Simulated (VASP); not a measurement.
# Au2S (Pn-3m) in VASP: single point with r2SCAN

Aim: the single point of Au2S with r2SCAN.

Everything below comes from runs of VASP 6.6.1. Logs are shortened: lines on timing, memory, paths and dates and some standing lists are left out, and cuts for length are marked.

### 1 The cell of the first run

Symmetry: Pn-3m, No. 224, cubic system. Conventional cell: a = 5.278 Å, b = 5.278 Å, c = 5.278 Å, α = 90.00°, β = 90.00°, γ = 90.00°. S (site symmetry -43m) has 4 Au at 2.29 Å within 3.0 Å. Within 3.0 Å of Au (site symmetry -3m) lie 2 S at 2.29 Å.

### 2 Single point, r2SCAN

The input, POSCAR:

```
Au2S
1.0
    5.2781703044      0.0000000000      0.0000000000
    0.0000000000      5.2781703044      0.0000000000
    0.0000000000      0.0000000000      5.2781703044
S Au
2 4
Direct
    0.0000000000      0.0000000000      0.0000000000
    0.5000000000      0.5000000000      0.5000000000
    0.2500000000      0.2500000000      0.7500000000
    0.7500000000      0.2500000000      0.2500000000
    0.2500000000      0.7500000000      0.2500000000
    0.7500000000      0.7500000000      0.7500000000
```

The input, INCAR.step1:

```
PREC = Accurate
ENCUT = 550
ISMEAR = 0
SIGMA = 0.02
LREAL = False
LASPH = True
NELM = 120
NBANDS = 37
GGA = PE
ALGO = Normal
EDIFF = 1E-5
LWAVE = True
LCHARG = False
GGA_COMPAT = False
```

The input, INCAR.step2:

```
PREC = Accurate
ENCUT = 550
EDIFF = 1E-6
ISMEAR = 0
SIGMA = 0.02
LREAL = False
LASPH = True
NELM = 120
ALGO = Normal
ISIF = 2
LWAVE = False
LCHARG = True
METAGGA = R2SCAN
LMIXTAU = True
LELF = True
LVHAR = True
NBANDS = 37
ISTART = 1
GGA_COMPAT = False
```

The input, KPOINTS:

```
regular mesh
0
Gamma
  6 6 6
```

Potentials or basis: VASP PAW PBE potentials, release 64 (S, Au).

Command:

```bash
> cat potpaw_PBE.64/S/POTCAR potpaw_PBE.64/Au/POTCAR > POTCAR
> cp INCAR.step1 INCAR
> mpirun -np 1 vasp_std > vasp.out
> cp INCAR.step2 INCAR
> mpirun -np 1 vasp_std > vasp.out
```

OUTCAR:

```text
PREC = Accurate
   ENCUT = 550
   EDIFF = 1E-6
   ISMEAR = 0
   LREAL = False
   LASPH = True
   NELM = 120
   ISIF = 2
   METAGGA = R2SCAN
   ISTART = 1

 ion  position               nearest neighbor table
   1  0.000  0.000  0.000-   3 2.29   4 2.29   5 2.29   6 2.29
   2  0.500  0.500  0.500-   3 2.29   4 2.29   5 2.29   6 2.29
   3  0.250  0.250  0.750-   1 2.29   2 2.29
   4  0.750  0.250  0.250-   1 2.29   2 2.29
   5  0.250  0.750  0.250-   1 2.29   2 2.29
   6  0.750  0.750  0.750-   1 2.29   2 2.29

  LATTYP: Found a simple cubic cell.
 ALAT       =     5.2781703044

  Lattice vectors:

 A1 = (   5.2781703044,   0.0000000000,   0.0000000000)
 A2 = (   0.0000000000,   5.2781703044,   0.0000000000)
 A3 = (   0.0000000000,   0.0000000000,   5.2781703044)

Analysis of symmetry for initial positions (statically):
=====================================================================
 Subroutine PRICEL returns:
 Original cell was already a primitive cell.

 Routine SETGRP: Setting up the symmetry group for a
 simple cubic supercell.

 Subroutine GETGRP returns: Found 48 space group operations
 (whereof 24 operations were pure point group operations)
 out of a pool of 48 trial point group operations.

The static configuration has the point symmetry T_d .
 The point group associated with its full space group is O_h .

Analysis of symmetry for dynamics (positions and initial velocities):
=====================================================================
 Subroutine PRICEL returns:
 Original cell was already a primitive cell.

 Routine SETGRP: Setting up the symmetry group for a
 simple cubic supercell.

 Subroutine GETGRP returns: Found 48 space group operations
 (whereof 24 operations were pure point group operations)
 out of a pool of 48 trial point group operations.

The dynamic configuration has the point symmetry T_d .
 The point group associated with its full space group is O_h .

 Subroutine INISYM returns: Found 48 space group operations
 (whereof 24 operations are pure point group operations),
 and found     1 'primitive' translations

----------------------------------------------------------------------------------------

                                     Primitive cell

  volume of cell :     147.0450

[... 91 lines left out ...]
   EDIFF  = 0.1E-05   stopping-criterion for ELM
   LREAL  =      F    real-space projection
   EDIFFG = 0.1E-04   stopping-criterion for IOM
   NSW    =      0    number of steps for IOM
   IBRION =     -1    ionic relax: 0-MD 1-quasi-New 2-CG
   NFREE  =      0    steps in history (QN), initial steepest desc. (CG)
   ISIF   =      2    stress and relaxation
   ISYM   =      2    0-nonsym 1-usesym 2-fastsym
   POTIM  = 0.5000    time-step for ionic-motion
   TEBEG  =    0.0;   TEEND  =   0.0 temperature during run
   PSTRESS=    0.0 pullay stress
   NELECT =      56.0000    total number of electrons
   NUPDOWN=      -1.0000    fix difference up-down
   EMIN   =  10.00;   EMAX   =-10.00  energy-range for DOS
   EFERMI =   0.00;   METHOD = LEGACY
   ISMEAR =     0;   SIGMA  =   0.02  broadening in eV -4-tet -1-fermi 0-gaus
   EFERMI_NEDOS =   21; number of points for ismear=-14 and -15
   IALGO  =     38    algorithm
   IMIX   =      4    mixing-type and parameters
     AMIX     =   0.40;   BMIX     =  1.00
     AMIX_MAG =   1.60;   BMIX_MAG =  1.00
  volume/ion in A,a.u.               =      24.51       165.38
  Fermi-wavevector in a.u.,A,eV,Ry     =   1.186645  2.242434 19.158719  1.408126
  Thomas-Fermi vector in A             =   2.322813
   LORBIT       =      0    0 simple, 1 ext, 2 COOP (PROOUT), +10 PAW based schemes
   METAGGA = R2SCAN    functional components
   LHFCALC =     F    Hartree Fock is set to
   AEXX    =    0.0000 exact exchange contribution
   IVDW    =     0    specifies the selected vdW correction
   LEPSILON=     F    determine dielectric tensor
   LRPA    =     F    only Hartree local field effects (RPA)
 non-spin polarized calculation
 Gauss-broadening in eV      SIGMA  =   0.02
  energy-cutoff  :      550.00
  volume of cell :      147.04
 maximum number of plane-waves:      4337
   NGX = 21   NGY = 21   NGZ = 21

 number of electron      56.0000019 magnetization

 Free energy of the ion-electron system (eV)
  ---------------------------------------------------
  ext. energy  EPLUGINS =         0.00000000
  ---------------------------------------------------
  free energy    TOTEN  =      -219.11798453 eV

  energy without entropy =     -219.11798453  energy(sigma->0) =     -219.11798453

 E-fermi :   3.1872     XC(G=0): -10.3084

 val. band max:        3.1030557517   @ k =   0.0000   0.0000   0.0000
 cond. band min:       5.5450745512   @ k =   0.0000   0.0000   0.0000
 fundamental gap:      2.4420187995
 Fermi energy:         3.1871791624

 k-point     1 :       0.0000    0.0000    0.0000
  band No.  band energies     occupation
      1     -11.5983      2.00000
      2     -10.1883      2.00000
      3      -3.7931      2.00000
      4      -3.7931      2.00000
      5      -3.7931      2.00000
      6      -0.5398      2.00000
[... 789 lines left out ...]
     36      10.7970      0.00000
     37      11.5038      0.00000

------------------------ aborting loop because EDIFF is reached ----------------------------------------

  FORCE on cell =-STRESS in cart. coord.  units (eV):
  Direction    XX          YY          ZZ          XY          YZ          ZX
  --------------------------------------------------------------------------------------
  -------------------------------------------------------------------------------------
  Total       -0.1136662     -0.1136662     -0.1136662      0.0000000      0.0000000      0.0000000
  in kB       -1.2384875     -1.2384875     -1.2384875      0.0000000      0.0000000      0.0000000
  external PRESSURE =      -1.2384875 kB  Pullay stress =       0.0000000 kB

 VOLUME and BASIS-vectors are now :
 -----------------------------------------------------------------------------
  energy-cutoff  :      550.00
  volume of cell :      147.04
      direct lattice vectors                 reciprocal lattice vectors
     5.278170304  0.000000000  0.000000000     0.189459593  0.000000000  0.000000000
     0.000000000  5.278170304  0.000000000     0.000000000  0.189459593  0.000000000
     0.000000000  0.000000000  5.278170304     0.000000000  0.000000000  0.189459593

 POSITION                                       TOTAL-FORCE (eV/Angst)
 -----------------------------------------------------------------------------------
      0.00000      0.00000      0.00000        -0.000000     -0.000000      0.000000
      2.63909      2.63909      2.63909        -0.000000     -0.000000      0.000000
      1.31954      1.31954      3.95863         0.000000     -0.000000      0.000000
      3.95863      1.31954      1.31954         0.000000      0.000000     -0.000000
      1.31954      3.95863      1.31954         0.000000     -0.000000     -0.000000
      3.95863      3.95863      3.95863        -0.000000     -0.000000      0.000000
 -----------------------------------------------------------------------------------
    total drift:                                0.000000      0.000000      0.000000

  FREE ENERGIE OF THE ION-ELECTRON SYSTEM (eV)
  ---------------------------------------------------
  free  energy   TOTEN  =      -219.1179845338 eV

  energy  without entropy=     -219.1179845338  energy(sigma->0) =     -219.11798453
```

It took 5.1 min on 1 thread of Intel Xeon (Emerald Rapids), shared host; peak memory 0.31 GiB.

Results:

```yaml
Free_energy: -219.1180 eV
Pressure: -0.1 GPa
Band_gap_on_the_k_mesh: 2.44 eV
```

Caveat: the PAW data sets were made with another functional, which shifts forces and pressure a little; spin-orbit coupling is left out, which moves the levels of the heavy elements. A k mesh can miss the band edges.
